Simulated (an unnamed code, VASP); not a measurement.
**Cross-check of W4S8NF3 between VASP and the unnamed code**

Wanted: the spread between two codes on one cell, functional and k mesh. The cell is taken from a series of runs on this material, whose earlier steps may have relaxed, scaled, displaced or heated it; both programs get it as it stands.

Calculated with the unnamed code; plane waves, with VASP 6.6.1 beside it; single point at RPBE with D3(BJ).

**1. The starting structure**

The cell holds 16 atoms: 8 S, 4 W, 3 F and 1 N. Cell: a = 6.316 Å, b = 6.316 Å, c = 22.827 Å, α = 90.0°, β = 90.0°, γ = 120.0°. It derives from WS2. NF3 (tilted) over a top site of the (0 0 1) slab of WS2, cut from the database cell (so at first; earlier steps may have moved the atoms). Vacuum lies along c.

**2. VASP: single point, RPBE with D3(BJ)**

A single point gives forces, pressure and levels at one fixed geometry, so differences don't come from the geometry; what else differs is listed under the comparison.

Lines of VASP's logs that name or quote its potential files are left out.

Input file INCAR:

```
SYSTEM = W4S8NF3
PREC = Accurate
ENCUT = 520
EDIFF = 1E-06
NELM = 100
ISMEAR = 0
SIGMA = 0.05
LREAL = .FALSE.
ALGO = Normal
GGA = RP
IVDW = 12
NBANDS = 65
LORBIT = 11
LWAVE = .FALSE.
LCHARG = .FALSE.
NCORE = 4
ISIF = 0
LDIPOL = .TRUE.
IDIPOL = 3
DIPOL = 0.5 0.5 0.467
LVHAR = .TRUE.
LASPH = .TRUE.
```

Input file POSCAR:

```
W4S8NF3
1.0
    6.3160015400      0.0000000000      0.0000000000
   -3.1580007700      5.4698177800      0.0000000000
    0.0000000000      0.0000000000     22.8267553100
S W F N
8 4 3 1
Direct
    0.6666666700      0.3333333300      0.3478374300
    0.6666666700      0.8333333300      0.3478374300
    0.1666666700      0.3333333300      0.3478374300
    0.1666666700      0.8333333300      0.3478374300
    0.6665975300      0.3331515200      0.4831874000
    0.6666005200      0.8333303900      0.4831959300
    0.1664805700      0.3332124300      0.4832056000
    0.1666217800      0.8333128200      0.4829295400
    0.3333803100      0.1668229400      0.4154726500
    0.3333521600      0.6665202600      0.4154663800
    0.8332806000      0.1666104900      0.4154934000
    0.8331357200      0.6665265100      0.4154733000
    0.0094282200      0.5418355600      0.6685359000
    0.9139657400      0.8325830000      0.6688858500
    0.2656706600      0.9039622300      0.6319200100
    0.0132666300      0.7244073600      0.6316274800
```

Input file KPOINTS:

```
Automatic mesh
0
Gamma
3 3 1
0 0 0
```

The projector-augmented-wave data sets are S, W, F and N (PBE family, release 64).

Command:

```bash
mpirun -np 4 vasp_std
```

Numbers of over 12 decimals in the logs are rounded to 6 here.

The program printed:

```text
[banner, memory and clock lines left out]
running    4 mpi-ranks, on    1 nodes
 distrk:  each k-point on    4 cores,    1 groups
 distr:  one band on    4 cores,    1 groups

 POSCAR found type information on POSCAR S W F N
 POSCAR found :  4 types and      16 ions
|                                                                             |
|               ----> ADVICE to this user running VASP <----                  |
|                                                                             |
|     You enforced a specific xc type in the INCAR file but a different       |
|     [... a line on the potential file left out ...]
|     I HOPE YOU KNOW WHAT YOU ARE DOING!                                     |
|                                                                             |

 LDA part: xc-table for (Slater+PW92), standard interpolation
 POSCAR, INCAR and KPOINTS ok, starting setup
 FFT: planning ... GRIDC
 FFT: planning ... GRID_SOFT
 FFT: planning ... GRID
 WAVECAR not read
 entering main loop
       N       E                     dE             d eps       ncg     rms          rms(c)
DAV:   1     0.863957684294E+03    0.86396E+03   -0.37160E+04   658   0.118E+03
DAV:   2     0.162713576008E+02   -0.84769E+03   -0.81260E+03   996   0.264E+02
DAV:   3    -0.108607115407E+03   -0.12488E+03   -0.12391E+03   764   0.111E+02
DAV:   4    -0.112027207918E+03   -0.34201E+01   -0.34001E+01   860   0.206E+01
DAV:   5    -0.112133103583E+03   -0.10590E+00   -0.10572E+00   996   0.319E+00    0.581E+01
DAV:   6    -0.105697008492E+03    0.64361E+01   -0.25211E+01   900   0.181E+01    0.268E+01
DAV:   7    -0.105026099003E+03    0.67091E+00   -0.65354E+00   866   0.106E+01    0.128E+01
DAV:   8    -0.104831532895E+03    0.19457E+00   -0.88364E-01   859   0.398E+00    0.198E+00
DAV:   9    -0.104811019039E+03    0.20514E-01   -0.15009E-01   843   0.144E+00    0.101E+00
DAV:  10    -0.104801500507E+03    0.95185E-02   -0.29667E-02   820   0.721E-01    0.500E-01
DAV:  11    -0.104798089566E+03    0.34109E-02   -0.49635E-03   860   0.292E-01    0.242E-01
DAV:  12    -0.104796411165E+03    0.16784E-02   -0.15318E-03   852   0.154E-01    0.165E-01
DAV:  13    -0.104795558392E+03    0.85277E-03   -0.37971E-04   860   0.781E-02    0.106E-01
DAV:  14    -0.104794782702E+03    0.77569E-03   -0.37833E-04   844   0.684E-02    0.318E-02
[...]
DAV:  20    -0.104795160924E+03   -0.43719E-04   -0.19855E-06   636   0.485E-03    0.466E-03
DAV:  21    -0.104795186521E+03   -0.25597E-04   -0.14461E-06   612   0.365E-03    0.214E-03
DAV:  22    -0.104795199754E+03   -0.13234E-04   -0.72261E-07   564   0.258E-03    0.147E-03
DAV:  23    -0.104795202930E+03   -0.31755E-05   -0.34436E-07   532   0.152E-03    0.123E-03
DAV:  24    -0.104795207457E+03   -0.45268E-05   -0.24696E-07   524   0.112E-03    0.769E-04
DAV:  25    -0.104795209683E+03   -0.22263E-05   -0.10785E-07   508   0.692E-04    0.497E-04
DAV:  26    -0.104795211759E+03   -0.20762E-05   -0.10189E-07   532   0.635E-04    0.276E-04
DAV:  27    -0.104795212669E+03   -0.91016E-06   -0.52404E-08   484   0.447E-04
   1 F= -.12869618E+03 E0= -.12869618E+03  d E =-.511306E-21
```

Parts of OUTCAR (step 2):

```text
ion  position               nearest neighbor table
   1  0.667  0.333  0.348-  12 2.39   9 2.39  11 2.39
   2  0.667  0.833  0.348-  12 2.39  10 2.39  11 2.39
   3  0.167  0.333  0.348-  10 2.39   9 2.39  11 2.39
   4  0.167  0.833  0.348-  10 2.39   9 2.39  12 2.39
   5  0.667  0.333  0.483-  11 2.39   9 2.39  12 2.39
   6  0.667  0.833  0.483-  11 2.39  10 2.39  12 2.39
   7  0.166  0.333  0.483-  11 2.39   9 2.39  10 2.39
   8  0.167  0.833  0.483-  12 2.39   9 2.39  10 2.39
   9  0.333  0.167  0.415-   8 2.39   3 2.39   1 2.39   4 2.39   5 2.39   7 2.39  10 3.16  12 3.16
                            11 3.16  11 3.16  12 3.16  10 3.16
  10  0.333  0.667  0.415-   8 2.39   3 2.39   2 2.39   4 2.39   6 2.39   7 2.39   9 3.16  12 3.16
                            11 3.16  11 3.16  12 3.16   9 3.16
  11  0.833  0.167  0.415-   2 2.39   1 2.39   5 2.39   3 2.39   7 2.39   6 2.39  12 3.16  10 3.16
                             9 3.16   9 3.16  10 3.16  12 3.16
  12  0.833  0.667  0.415-   8 2.39   1 2.39   2 2.39   4 2.39   6 2.39   5 2.39   9 3.16  10 3.16
                            11 3.16  11 3.16  10 3.16   9 3.16
  13  0.009  0.542  0.669-  16 1.42
  14  0.914  0.833  0.669-  16 1.42
  15  0.266  0.904  0.632-  16 1.42
  16  0.013  0.724  0.632-  14 1.42  13 1.42  15 1.42

  LATTYP: Found a hexagonal cell.
 ALAT       =     6.3160015400
 C/A-ratio  =     3.6141149057

 Subroutine GETGRP returns: Found  1 space group operations
 (whereof  1 operations were pure point group operations)

The static configuration has the point symmetry C_1 .

 Found      5 irreducible k-points:

   k-points           NKPTS =      5   k-points in BZ     NKDIM =      5   number of bands    NBANDS=     65

   dimension x,y,z NGX =    48 NGY =   48 NGZ =  180
   dimension x,y,z NGXF=    96 NGYF=   96 NGZF=  360

   ENCUT  =  520.0 eV  38.22 Ry    6.18 a.u.  11.74 11.74 42.44*2*pi/ulx,y,z

   NELECT =      98.0000    total number of electrons

 k-points in reciprocal lattice and weights: Automatic mesh
   0.00000000  0.00000000  0.00000000       0.111
   0.33333333 -0.00000000  0.00000000       0.222
   0.00000000  0.33333333  0.00000000       0.222
  -0.33333333  0.33333333  0.00000000       0.222
   0.33333333  0.33333333  0.00000000       0.222

 dipolmoment           0.000000      0.000000      0.043940 electrons x Angstroem

 average (electrostatic) potential at core
       1 -93.8114       2 -93.8113       3 -93.8115       4 -93.8086       5 -93.8092
       6 -93.8103       7 -93.8124       8 -93.8026       9 -47.9905      10 -47.9912
      11 -47.9919      12 -47.9896      13 -84.0910      14 -84.0900      15 -84.0751
      16 -76.7739

 E-fermi :  -1.9023

 k-point     1 :       0.0000    0.0000    0.0000
  band No.  band energies     occupation
    ...
     45      -3.5243      2.00000
     46      -3.1824      2.00000
     47      -3.1820      2.00000
     48      -3.1769      2.00000
     49      -2.2390      2.00000
     50       0.6775      0.00000
     51       0.6795      0.00000
     52       0.6799      0.00000
     53       0.7373      0.00000
     54       0.7377      0.00000
    ...

 k-point     2 :       0.3333   -0.0000    0.0000
  band No.  band energies     occupation
    ...
     45      -3.6204      2.00000
     46      -3.4637      2.00000
     47      -2.8698      2.00000
     48      -2.8638      2.00000
     49      -2.5861      2.00000
     50       0.2582      0.00000
     51       0.3959      0.00000
     52       0.4040      0.00000
     53       0.4094      0.00000
     54       0.4628      0.00000
    ...

 k-point     3 :       0.0000    0.3333    0.0000
  band No.  band energies     occupation
    ...
     45      -3.6202      2.00000
     46      -3.4638      2.00000
     47      -2.8705      2.00000
     48      -2.8628      2.00000
     49      -2.5859      2.00000
     50       0.2580      0.00000
     51       0.3953      0.00000
     52       0.4032      0.00000
     53       0.4096      0.00000
     54       0.4616      0.00000
    ...

 Edisp (eV)  -23.90097

  energy-cutoff  :      520.00
  volume of cell :      788.60
      direct lattice vectors                 reciprocal lattice vectors
     6.316001540  0.000000000  0.000000000     0.158328017  0.091410723  0.000000000
    -3.158000770  5.469817780  0.000000000     0.000000000  0.182821447  0.000000000
     0.000000000  0.000000000 22.826755310     0.000000000  0.000000000  0.043808241

 POSITION                                       TOTAL-FORCE (eV/Angst)
 -----------------------------------------------------------------------------------
      3.15800      1.82327      7.94000         0.002423     -0.005232     -0.023323
      1.57900      4.55818      7.94000        -0.001164      0.000116     -0.021961
      0.00000      1.82327      7.94000        -0.006618     -0.005287     -0.023097
     -1.57900      4.55818      7.94000        -0.001620     -0.001258     -0.023007
      3.15814      1.82228     11.02960        -0.004560      0.008934      0.014886
      1.57859      4.55817     11.02980         0.004511     -0.005883      0.011481
     -0.00079      1.82261     11.03002         0.007386      0.005510      0.008397
     -1.57922      4.55807     11.02371         0.001986      0.001293      0.012949
      1.57880      0.91249      9.48389         0.001744     -0.011208      0.005841
      0.00058      3.64574      9.48375        -0.005803      0.008293      0.012755
      4.73685      0.91133      9.48437         0.000339      0.000893      0.011998
      3.15720      3.64578      9.48391         0.004653      0.005086      0.011052
     -1.65157      2.96374     15.26051         0.014928     -0.035119     -0.002723
      3.14331      4.55408     15.26849        -0.031910      0.017954     -0.002336
     -1.17674      4.94451     14.42468         0.018108      0.016853      0.012721
     -2.20389      3.96238     14.41801        -0.004404     -0.000945     -0.005632
 -----------------------------------------------------------------------------------
    total drift:                               -0.000864     -0.000197      0.000748

  FREE ENERGIE OF THE ION-ELECTRON SYSTEM (eV)
  ---------------------------------------------------
  free  energy   TOTEN  =      -128.6961829080 eV

  energy  without entropy=     -128.6961829080  energy(sigma->0) =     -128.69618291

 vacuum level on the upper side and lower side of the slab         3.608         3.378

 total charge
# of ion       s       p       d       tot
------------------------------------------
    1        1.361   2.387   0.000   3.749
    2        1.361   2.387   0.000   3.749
    3        1.361   2.387   0.000   3.749
    4        1.361   2.387   0.000   3.748
    5        1.362   2.387   0.000   3.749
    6        1.361   2.387   0.000   3.749
    7        1.361   2.387   0.000   3.749
    8        1.362   2.390   0.000   3.753
    9        0.582   0.744   4.278   5.604
   10        0.582   0.744   4.278   5.604
   11        0.582   0.744   4.277   5.603
   12        0.582   0.744   4.278   5.604
   13        1.767   4.255   0.000   6.022
   14        1.767   4.255   0.000   6.022
   15        1.767   4.256   0.000   6.023
   16        1.357   2.050   0.000   3.407
--------------------------------------------------
tot         19.878  36.894  17.110  73.882

[... 2 further parts left out ...]
```

(Continued in part 2 of 2.)

[Lines on the potential files, build, host, timing and source positions are cut from VASP's logs without a mark.]

[Logs are printed without paths, hosts, clocks, repeated set-up lines and the standing remarks that a program may print on its own settings, such as how far it seeks lower states.]

[Hosts, paths, dates, database ids (printed as entryN), source tags and the programs' standing remarks are cut or masked in the printed files.]
